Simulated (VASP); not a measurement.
# Fe2CoO4: structure and properties in VASP

Wanted: the relaxed cell of Fe2CoO4 and its properties. The steps: relaxing cell and atoms (SCAN), density, ELF and potential (SCAN), bands along the symmetry lines (SCAN), density of states (SCAN), volume scan with SCAN, fit for SCAN, optical spectrum (SCAN) and band structure (SCAN), changed input. Left out of this account: 1 further run (phonons: its modes failed a check). The start is a computed cell from the Materials Project.

Method: SCAN, spin-polarised from a ferromagnetic start; plane waves and PAW (Fe, Co, O), in VASP 6.6.1.

This is a report of a sequence of runs, with most program output left out.

## (1) The starting structure

Before any relaxation, the start is as follows. The structure is cubic, space group Fd-3m (No. 227). Conventional cell: a = 8.446 Å, b = 8.446 Å, c = 8.446 Å, α = 90.00°, β = 90.00°, γ = 90.00°. Fe has 6 O at 2.04 Å nearest. Nearest to Co lie 4 O at 1.96 Å. Nearest to O lie 1 Co at 1.96 Å and 3 Fe at 2.04 Å. Farther neighbours and most contacts between anions are not listed.

As a file:

```xyz
14
Lattice="0.0000 4.2232 4.2232 4.2232 0.0000 4.2232 4.2232 4.2232 0.0000" Properties=species:S:1:pos:R:3 pbc="T T T"
Fe    3.1674    3.1674    5.2790
Fe    3.1674    5.2790    3.1674
Fe    5.2790    3.1674    3.1674
Fe    5.2790    5.2790    5.2790
Co    2.1116    2.1116    2.1116
Co    0.0000    0.0000    0.0000
O     5.3569    5.3569    7.3127
O     5.3569    7.3127    5.3569
O     7.3127    5.3569    5.3569
O     7.3127    7.3127    7.3127
O     5.2011    5.2011    3.2453
O     5.2011    3.2453    5.2011
O     3.2453    5.2011    5.2011
O     3.2453    3.2453    3.2453
```

## (2) Relaxing cell and atoms (SCAN)

The start need not lie at this functional's minimum. ISIF = 3 frees volume, shape and positions, and EDIFFG sets the threshold on forces and stress at which the search stops. SCAN adds the kinetic-energy density; it is numerically more delicate than r2SCAN.

File INCAR:

```
SYSTEM = Fe2CoO4
PREC = Accurate
ENCUT = 520
EDIFF = 1E-06
NELM = 100
ISMEAR = 0
SIGMA = 0.05
LREAL = .FALSE.
ALGO = Normal
METAGGA = SCAN
LASPH = .TRUE.
NBANDS = 80
ISPIN = 2
MAGMOM = 3 3 3 3 2 2 0 0 0 0 0 0 0 0
LMAXMIX = 4
LORBIT = 11
LWAVE = .FALSE.
LCHARG = .FALSE.
KPAR = 8
IBRION = 2
NSW = 60
ISIF = 3
EDIFFG = -0.01
```

File POSCAR:

```
Fe2CoO4
1.0
    0.0000000000      4.2231880100      4.2231880100
    4.2231880100      0.0000000000      4.2231880100
    4.2231880100      4.2231880100      0.0000000000
Fe Co O
4 2 8
Direct
    0.6250000000      0.6250000000      0.1250000000
    0.6250000000      0.1250000000      0.6250000000
    0.1250000000      0.6250000000      0.6250000000
    0.6250000000      0.6250000000      0.6250000000
    0.2500000000      0.2500000000      0.2500000000
    0.0000000000      0.0000000000      0.0000000000
    0.8657776000      0.8657776000      0.4026672000
    0.8657776000      0.4026672000      0.8657776000
    0.4026672000      0.8657776000      0.8657776000
    0.8657776000      0.8657776000      0.8657776000
    0.3842224000      0.3842224000      0.8473328000
    0.3842224000      0.8473328000      0.3842224000
    0.8473328000      0.3842224000      0.3842224000
    0.3842224000      0.3842224000      0.3842224000
```

File KPOINTS:

```
Automatic mesh
0
Gamma
4 4 4
0 0 0
```

Potentials, in the order of the species: Fe, Co and O (PBE family, release 64).

Launch:

```console
$ mpirun -np 8 vasp_std
```

Wall time 8.4 min (8 MPI ranks of Intel Xeon Platinum 8488C (Sapphire Rapids), shared host); peak memory 4.6 GiB; 67 min of CPU time.

The magnetic state follows from one typed start and may not be the lowest. The gap is read on the k-mesh alone, so it is an upper bound where the band edges lie off the mesh. The PAW data sets were made with PBE, which is usual practice but a small mismatch for other functionals. The run keeps the 48 symmetry operations of its start, so it cannot find a distortion of lower symmetry.

Step by step:

```
step  energy less that of the first step (eV)  largest force (eV/Å)  pressure (GPa)  volume (Å³)
   1                                   0.0000                0.1087           -1.62       150.64
   2                                   0.0048                0.0878            1.77       148.29
   3                                  -0.0049                0.0356           -0.34       149.73
   4                                  -0.0048                0.0138            0.04       149.47
   5                                  -0.0049                0.0010           -0.01       149.52
```

```
conventional cell, symmetrised  before  after  change
                         a (Å)   8.446  8.425  -0.3 %
                         b (Å)   8.446  8.425  -0.3 %
                         c (Å)   8.446  8.425  -0.3 %
              volume (Å³/atom)   10.76  10.68  -0.7 %
```

Final coordinates:

```
Fe Co O
1.0
     0.00000    4.21263    4.21263
     4.21263    0.00000    4.21263
     4.21263    4.21263    0.00000
Fe Co O
4 2 8
Direct
  0.62500 0.62500 0.12500
  0.62500 0.12500 0.62500
  0.12500 0.62500 0.62500
  0.62500 0.62500 0.62500
  0.25000 0.25000 0.25000
  0.00000 0.00000 0.00000
  0.86556 0.86556 0.40332
  0.86556 0.40332 0.86556
  0.40332 0.86556 0.86556
  0.86556 0.86556 0.86556
  0.38444 0.38444 0.84668
  0.38444 0.84668 0.38444
  0.84668 0.38444 0.38444
  0.38444 0.38444 0.38444
```

This step gave:

```yaml
electrons: 98
bands: 80
irreducible_k_points: 8
symmetry_operations: 48
free_energy_toten: -177.4437 eV
fermi_energy: 4.401 eV
pressure: -0.01198 GPa
moment_of_the_cell_from_the_last_line_of_the_log: 26 μB
metallic: no
valence_top_at_k: 0, 0, 0
conduction_bottom_at_k: 0, 0, 0
least_direct_gap_at_k: 0, 0, 0
scf_cycles_over_all_ionic_steps: 68
gap_on_the_k_mesh: 0.2972 eV
least_direct_gap_on_the_k_mesh: 0.2972 eV
```

Spin moment in the PAW sphere by atom:

```
atom  spin moment in the PAW sphere (μB)
 Fe1                                4.15
 Fe2                                4.15
 Fe3                                4.15
 Fe4                                4.15
 Co5                                2.80
 Co6                                2.80
  O7                                0.38
  O8                                0.38
  O9                                0.38
 O10                                0.38
 O11                                0.38
 O12                                0.38
 O13                                0.38
 O14                                0.38
```

It ends with a largest force of 0.001 eV/Å and a pressure of -0.01 GPa.

## (3) Density, ELF and potential (SCAN)

The relaxed cell gets a fresh self-consistent run, on a basis set for its own volume, to fix the density and to check the remaining stress.

INCAR, as its differences from that of step 2:

```diff
@@ -17,7 +17,5 @@
 LWAVE = .FALSE.
-LCHARG = .FALSE.
-KPAR = 8
-IBRION = 2
-NSW = 60
-ISIF = 3
-EDIFFG = -0.01
+LCHARG = .TRUE.
+ISIF = 2
+LELF = .TRUE.
+LVHAR = .TRUE.
```

File POSCAR:

```
Fe2CoO4
1.0
    0.0000000000      4.2126257770      4.2126257770
    4.2126257770      0.0000000000      4.2126257770
    4.2126257770      4.2126257770      0.0000000000
Fe Co O
4 2 8
Direct
    0.6250000000      0.6250000000      0.1250000000
    0.6250000000      0.1250000000      0.6250000000
    0.1250000000      0.6250000000      0.6250000000
    0.6250000000      0.6250000000      0.6250000000
    0.2500000000      0.2500000000      0.2500000000
    0.0000000000      0.0000000000      0.0000000000
    0.8655587884      0.8655587884      0.4033236349
    0.8655587884      0.4033236349      0.8655587884
    0.4033236349      0.8655587884      0.8655587884
    0.8655587884      0.8655587884      0.8655587884
    0.3844412116      0.3844412116      0.8466763651
    0.3844412116      0.8466763651      0.3844412116
    0.8466763651      0.3844412116      0.3844412116
    0.3844412116      0.3844412116      0.3844412116
```

KPOINTS is that of step 2.

Launch:

```console
$ mpirun -np 8 vasp_std
```

Wall time 2.7 min (8 MPI ranks); peak memory 1.6 GiB.

With spin, VASP writes an ELF for each channel.

This step gave:

| Quantity | Value |
| --- | --- |
| SCF cycles | 26 |
| free energy (TOTEN) | -177.4423 eV |
| pressure | 8.91e-4 GPa |

Valence electrons inside each PAW sphere by angular momentum. Sphere charges, by row:

```
atom  s (e)  p (e)  d (e)  tot (e)
 Fe1  0.374  0.548  5.809    6.731
 Fe2  0.374  0.548  5.809    6.731
 Fe3  0.374  0.548  5.809    6.731
 Fe4  0.374  0.548  5.809    6.731
 Co5  0.345  0.437  7.043    7.824
 Co6  0.345  0.437  7.043    7.824
  O7  1.567  3.502      0    5.068
  O8  1.567  3.502      0    5.068
  O9  1.567  3.502      0    5.068
 O10  1.567  3.502      0    5.068
 O11  1.567  3.502      0    5.068
 O12  1.567  3.502      0    5.068
 O13  1.567  3.502      0    5.068
 O14  1.567  3.502      0    5.068
```

Spin density in the ac plane at fractional y = 0.384, with atoms of O within 0.2 Å of it.

Values in units of 1e-1 e/Å³, 9 rows by 16 columns, each cell a mean:
```
0.1 0.0 0.0 0.2 1.0 2.6 2.5 0.9 0.1 0.0 0.0 0.3 1.7 4.2 3.7 1.2
0.5 0.1 0.2 0.1 0.6 3.1 5.8 4.1 0.7 0.1 0.1 0.1 0.5 2.6 4.5 2.9
0.2 0.1 0.3 0.4 0.2 0.1 0.6 0.9 0.3 0.0 0.2 0.4 0.2 0.1 0.3 0.5
0.0 0.0 0.1 0.1 0.1 0.1 0.0 0.1 0.2 0.1 0.0 0.1 0.1 0.1 0.0 0.0
0.0 0.0 0.0 0.2 0.9 2.4 2.1 0.5 0.1 0.1 0.1 0.4 1.9 2.5 1.1 0.2
0.1 0.1 0.1 0.2 0.7 3.3 6.0 4.0 0.5 0.0 0.0 0.2 2.3 5.9 4.8 1.2
0.2 1.0 3.8 5.5 2.6 0.5 0.9 1.4 0.5 0.1 0.2 0.2 0.2 0.7 1.4 0.7
0.0 0.1 1.2 4.8 4.3 0.7 0.0 0.0 0.0 0.0 0.2 0.3 0.3 0.1 0.1 0.1
0.0 0.0 0.0 0.2 0.5 0.3 0.1 0.0 0.0 0.0 0.0 0.1 0.3 0.3 0.2 0.0
```
Columns run along a (6.0 Å), rows up along c (6.0 Å). Atoms in or near the plane, at fractional coordinates: O at (0.87, 0.87), O at (0.38, 0.85), O at (0.85, 0.38), O at (0.38, 0.38).

ELF of up spins in the ac plane at fractional y = 0.384, with atoms of O within 0.2 Å of it. It is the smooth field of the valence electrons, not physical close to the nuclei.

Ten even steps from '_' (0.03) to '@' (0.82), each cell a mean:
```
--__..++@@@@@@%%++____==@@@@@@@@%%
**..__==@@@@##@@%%--__::##@@####@@
%%--__..##@@****@@**..__==@@%%##@@
@@==____--%%@@%%@@##::__..++@@@@@@
##--______--##@@@@**::____..==##@@
--..________..--==--..________::==
______..::::..__..____..::::..____
______--####**--______--**##**--__
____..++@@@@@@%%--__..==@@@@@@%%++
--__..--@@@@**%%%%--__--@@%%**@@%%
==......**@@****@@**....##@@**##@@
++......::**@@@@@@##::__--%%@@@@@@
==........::**@@@@##::____--##@@@@
--............--++--..______..==++
..__..............______________..
______........________..--==--..__
____..--==++==--______--##@@%%**--
```
Columns run along a (6.0 Å), rows up along c (6.0 Å). Atoms in or near the plane, at fractional coordinates: O at (0.87, 0.87), O at (0.38, 0.85), O at (0.85, 0.38), O at (0.38, 0.38).

Electrostatic potential energy in the ac plane at fractional y = 0.384, with atoms of O within 0.2 Å of it. With pseudopotentials it is smooth inside the atoms' cores, unlike the true potential.

Ten even steps from '0' (-50 eV) to '9' (4 eV), each cell a mean:
```
99998558999994259
99998102899993005
89999300599997102
89999730499999734
99989987899989999
99999999999999999
99999999999999999
99999999999999999
99998447999984589
99998101799970028
98888400499983005
88778841499997315
98646888899999988
98644789999989999
99866789999999999
99988889999999999
99999899999998899
```
Columns run along a (6.0 Å; values clipped at the 3rd and 97th percentile), rows up along c (6.0 Å). Atoms in or near the plane, at fractional coordinates: O at (0.87, 0.87), O at (0.38, 0.85), O at (0.85, 0.38), O at (0.38, 0.38).

In this run the pressure is 0.00 GPa, small enough to go on.

## (4) Bands along the symmetry lines (SCAN)

The mesh alone shows little of the dispersion and can miss band extrema, so KPOINTS_OPT adds a path through the symmetry points after the self-consistent cycle.

File INCAR:

```
SYSTEM = Fe2CoO4
PREC = Accurate
ENCUT = 520
EDIFF = 1E-06
NELM = 100
ISMEAR = 0
SIGMA = 0.05
LREAL = .FALSE.
ALGO = Normal
METAGGA = SCAN
LASPH = .TRUE.
NBANDS = 103
ISPIN = 2
MAGMOM = 4.151 4.151 4.151 4.151 2.8 2.8 0.379 0.379 0.379 0.379 0.379 0.379 0.379 0.379
LMAXMIX = 4
LORBIT = 11
LWAVE = .FALSE.
LCHARG = .FALSE.
KPAR = 8
```

POSCAR is that of step 3.

KPOINTS is that of step 3.

File KPOINTS_OPT:

```
Line mode
12
Line-mode
Reciprocal
  0.00000000   0.00000000   0.00000000 GAMMA
  0.50000000   0.00000000   0.50000000 X

  0.50000000   0.00000000   0.50000000 X
  0.50000000   0.25000000   0.75000000 W

  0.50000000   0.25000000   0.75000000 W
  0.37500000   0.37500000   0.75000000 K

  0.37500000   0.37500000   0.75000000 K
  0.00000000   0.00000000   0.00000000 GAMMA

  0.00000000   0.00000000   0.00000000 GAMMA
  0.50000000   0.50000000   0.50000000 L

  0.50000000   0.50000000   0.50000000 L
  0.62500000   0.25000000   0.62500000 U

  0.62500000   0.25000000   0.62500000 U
  0.50000000   0.25000000   0.75000000 W

  0.50000000   0.25000000   0.75000000 W
  0.50000000   0.50000000   0.50000000 L

  0.50000000   0.50000000   0.50000000 L
  0.37500000   0.37500000   0.75000000 K

  0.62500000   0.25000000   0.62500000 U
  0.50000000   0.00000000   0.50000000 X
```

Launch:

```console
$ mpirun -np 8 vasp_std
```

Wall time 15 min (8 MPI ranks); peak memory 5 GiB.

Numbers from this step:

- SCF cycles: 25
- bands: 103
- pressure: -7.24e-4 GPa
- moment of the cell, from the last line of the log: 26.00 μB
- least gap on mesh and path: 0.2972 eV
- least direct gap on mesh and path: 0.2972 eV

Spin up. The electronic bands at the labelled points (eV, zero at the valence-band top; v1 is the highest filled band, c1 the lowest empty one):

```
          point     v4     v3     v2     v1    c1    c2    c3
              Γ  -0.31  -0.31   0.00   0.00  3.00  7.48  7.77
0.45 of the way  -0.39  -0.33  -0.33  -0.08  4.00  7.32  7.89
              X  -0.40  -0.40  -0.25  -0.25  6.26  6.26  8.31
0.45 of the way  -0.52  -0.52  -0.28  -0.28  6.33  6.33  7.80
              W  -0.72  -0.72  -0.34  -0.34  6.47  6.47  7.41
0.55 of the way  -0.70  -0.64  -0.38  -0.26  6.29  6.49  7.17
              K  -0.68  -0.59  -0.39  -0.22  6.24  6.45  7.10
0.55 of the way  -0.44  -0.42  -0.19  -0.18  4.07  7.09  7.48
              Γ  -0.31  -0.31   0.00   0.00  3.00  7.48  7.77
0.55 of the way  -0.41  -0.41  -0.14  -0.14  4.01  6.79  8.03
              L  -0.56  -0.56  -0.18  -0.18  5.35  5.69  8.31
0.55 of the way  -0.70  -0.49  -0.44  -0.20  5.70  6.09  7.57
              U  -0.68  -0.59  -0.39  -0.22  6.24  6.45  7.10
0.45 of the way  -0.70  -0.64  -0.38  -0.26  6.29  6.49  7.17
              W  -0.72  -0.72  -0.34  -0.34  6.47  6.47  7.41
0.45 of the way  -0.73  -0.51  -0.46  -0.22  5.80  6.20  7.52
              L  -0.56  -0.56  -0.18  -0.18  5.35  5.69  8.31
0.45 of the way  -0.70  -0.51  -0.37  -0.19  5.60  5.98  7.72
              K  -0.68  -0.59  -0.39  -0.22  6.24  6.45  7.10
      jump to U  -0.68  -0.59  -0.39  -0.22  6.24  6.45  7.10
0.45 of the way  -0.50  -0.47  -0.30  -0.23  6.30  6.32  7.62
              X  -0.40  -0.40  -0.25  -0.25  6.26  6.26  8.31
```

Of the projections kept (Fe, Co, O), the largest for each band there; the rest of the weight can lie on other orbitals:

```
point      v4      v3      v2      v1      c1       c2       c3
    Γ  O 0.51  O 0.51  O 0.52  O 0.52  O 0.42  Co 0.64  Co 0.48
    X  O 0.50  O 0.50  O 0.54  O 0.54  O 0.57   O 0.57   O 0.57
    W  O 0.43  O 0.43  O 0.54  O 0.54  O 0.57   O 0.57   O 0.54
    K  O 0.46  O 0.48  O 0.52  O 0.55  O 0.58   O 0.55   O 0.54
    Γ  O 0.51  O 0.51  O 0.52  O 0.52  O 0.42  Co 0.64  Co 0.48
    L  O 0.49  O 0.49  O 0.54  O 0.54  O 0.56   O 0.48  Co 0.45
```

Spin down. The electronic bands at the labelled points (eV, zero at the valence-band top; v1 is the highest filled band, c1 the lowest empty one):

```
          point     v4     v3     v2     v1    c1    c2    c3    c4
              Γ  -0.92  -0.91  -0.33  -0.32  0.30  0.30  0.76  0.91
0.45 of the way  -0.73  -0.54  -0.45  -0.34  0.52  0.53  0.85  0.89
              X  -0.48  -0.48  -0.36  -0.36  0.71  0.71  1.07  1.07
0.45 of the way  -0.45  -0.45  -0.36  -0.36  0.74  0.74  1.03  1.03
              W  -0.41  -0.41  -0.37  -0.37  0.78  0.78  0.98  0.98
0.55 of the way  -0.45  -0.40  -0.40  -0.32  0.70  0.84  0.93  1.04
              K  -0.46  -0.41  -0.40  -0.31  0.65  0.87  0.92  1.05
0.55 of the way  -0.60  -0.54  -0.43  -0.38  0.48  0.61  0.75  0.90
              Γ  -0.92  -0.91  -0.33  -0.32  0.30  0.30  0.76  0.91
0.55 of the way  -0.58  -0.57  -0.39  -0.39  0.51  0.51  0.71  0.99
              L  -0.51  -0.51  -0.27  -0.27  0.59  0.59  0.61  1.08
0.55 of the way  -0.49  -0.46  -0.34  -0.29  0.62  0.76  0.79  0.97
              U  -0.46  -0.41  -0.40  -0.30  0.65  0.87  0.92  1.05
0.45 of the way  -0.45  -0.40  -0.40  -0.32  0.69  0.84  0.93  1.04
              W  -0.41  -0.41  -0.37  -0.37  0.78  0.78  0.98  0.98
0.45 of the way  -0.48  -0.44  -0.35  -0.31  0.66  0.75  0.86  0.95
              L  -0.51  -0.51  -0.27  -0.27  0.59  0.59  0.61  1.08
0.45 of the way  -0.49  -0.47  -0.33  -0.29  0.61  0.72  0.74  0.99
              K  -0.46  -0.41  -0.40  -0.31  0.65  0.87  0.92  1.05
      jump to U  -0.46  -0.41  -0.40  -0.30  0.65  0.87  0.92  1.05
0.45 of the way  -0.47  -0.45  -0.38  -0.33  0.68  0.77  1.01  1.07
              X  -0.48  -0.48  -0.36  -0.36  0.71  0.71  1.07  1.07
```

Of the projections kept (Fe, Co, O), the largest for each band there; the rest of the weight can lie on other orbitals:

```
point       v4       v3       v2       v1       c1       c2       c3       c4
    Γ  Co 0.81  Co 0.81  Co 0.92  Co 0.92  Fe 0.86  Fe 0.86  Fe 0.87  Fe 0.95
    X  Co 0.83  Co 0.83  Co 0.84  Co 0.84  Fe 0.84  Fe 0.84  Fe 0.86  Fe 0.86
    W  Co 0.85  Co 0.85  Co 0.80  Co 0.80  Fe 0.77  Fe 0.77  Fe 0.88  Fe 0.88
    K  Co 0.85  Co 0.84  Co 0.82  Co 0.78  Fe 0.82  Fe 0.81  Fe 0.83  Fe 0.88
    Γ  Co 0.81  Co 0.81  Co 0.92  Co 0.92  Fe 0.86  Fe 0.86  Fe 0.87  Fe 0.95
    L  Co 0.87  Co 0.87  Co 0.73  Co 0.73  Fe 0.95  Fe 0.95  Fe 0.77  Fe 0.89
```

The path finds the gap of the mesh within 0.02 eV, so the mesh comes close to both band edges.

## (5) Density of states (SCAN)

A density of states needs more k-points than a total energy; ISMEAR = -5 takes tetrahedra, and LORBIT projects the states on the PAW spheres. The mesh is finer than in the run before.

INCAR, as its differences from that of step 4:

```diff
@@ -5,3 +5,3 @@
 NELM = 100
-ISMEAR = 0
+ISMEAR = -5
 SIGMA = 0.05
@@ -19 +19,2 @@
 KPAR = 8
+NEDOS = 2001
```

POSCAR is that of step 4.

File KPOINTS:

```
Automatic mesh
0
Gamma
6 6 6
0 0 0
```

Launch:

```console
$ mpirun -np 8 vasp_std
```

Elapsed: 6.2 min, on 8 MPI ranks; peak memory 5.3 GiB.

Numbers from this step:

```
SCF cycles                                        : 27
irreducible k-points                              : 16
free energy (TOTEN)                               : -177.4427 eV
Fermi energy                                      : 4.254 eV
pressure                                          : 0.001188 GPa
moment of the cell, from the last line of the log : 26 μB
gap on the k-mesh                                 : 0.2976 eV
least direct gap on the k-mesh                    : 0.2976 eV
```

The density of states has structure finer than the step of the table below, so its rows give means over 1 eV, whole bins alone (the curve runs from -12.0 to 7.88 eV). Peaks (eV: height): total down -3.8: 17.0, -0.5: 16.9, 1.5: 27.1, 3.2: 15.9; total up -7.2: 14.8, -6.9: 12.5, -6.4: 21.0, -4.0: 22.2; Fe d up -6.4: 11.9, -4.9: 6.91, -4.6: 6.89, -4.0: 10.1; Fe d down 0.8: 7.77, 1.5: 23.3, 2.0: 4.24, 3.2: 7.48; O p up -7.2: 4.40, -6.4: 5.37, -4.0: 5.70, -3.3: 5.96.

States under -12.0 eV and over 7.9 eV are left out. Table of density of states by energy, zero at the valence-band top; means over each step; 7 of 15 lines; values in states/eV/cell:

```
energy (eV)  total down  total up  Fe d up  Fe d down   O p up  O p down  Co d up
         -9           0    8.0e-4   2.6e-4          0   2.4e-4         0        0
         -8           0      1.03    0.350          0    0.309         0   0.0429
         -7       0.223      8.68     3.73     0.0248     2.52    0.0944    0.378
         -6        3.51      7.52     3.81      0.278     1.90      1.59    0.489
         -5        5.04      7.52     4.23      0.622     1.40      2.33    0.830
         -4        8.75      8.65     3.54       1.53     2.24      4.51     1.50
         -3        4.25      5.42     1.11      0.363     1.76      2.43     1.51
         -2        2.27      6.14    0.760     0.0764     1.48      1.42     3.04
         -1       0.951      6.27     1.41      0.105     2.51    0.0494     1.46
          0        3.23      2.88    0.724      0.412     1.35     0.231    0.486
          1        10.6         0        0       8.79        0     0.499        0
          2        5.65         0        0       3.05        0     0.383        0
          3        7.65    0.0209        0       3.45  0.00124      1.33        0
          4        1.99     0.177   6.6e-4      0.647   0.0223     0.416   5.9e-5
          5       0.146     0.439  0.00376    0.00258   0.0828    0.0188  0.00153
          6       0.368     0.689  0.00988     0.0101    0.144    0.0702  0.00772
          7       0.552     0.981   0.0127     0.0209    0.176     0.122   0.0234
```

The gap on this mesh is 0.30 eV. In the top eV of the valence band the largest shares in the PAW spheres are Co d 40 %, O p 30 % and Fe d 20 %. The rest lies in smaller channels or between the spheres.

(Continued in part 2 of 2.)

[Lines on the potential files, build, host, timing and source positions are cut from VASP's logs without a mark.]

[Logs are printed without paths, hosts, clocks, repeated set-up lines and the standing remarks that a program may print on its own settings, such as how far it seeks lower states.]

[Hosts, paths, dates, database ids (printed as entryN), source tags and the programs' standing remarks are cut or masked in the printed files.]

[A measured line is paired with the nearest computed mode of its activity, which favours agreement.]

[In band tables of VASP the shares of atoms and orbitals are scaled to a sum of 1 inside the atoms' spheres.]
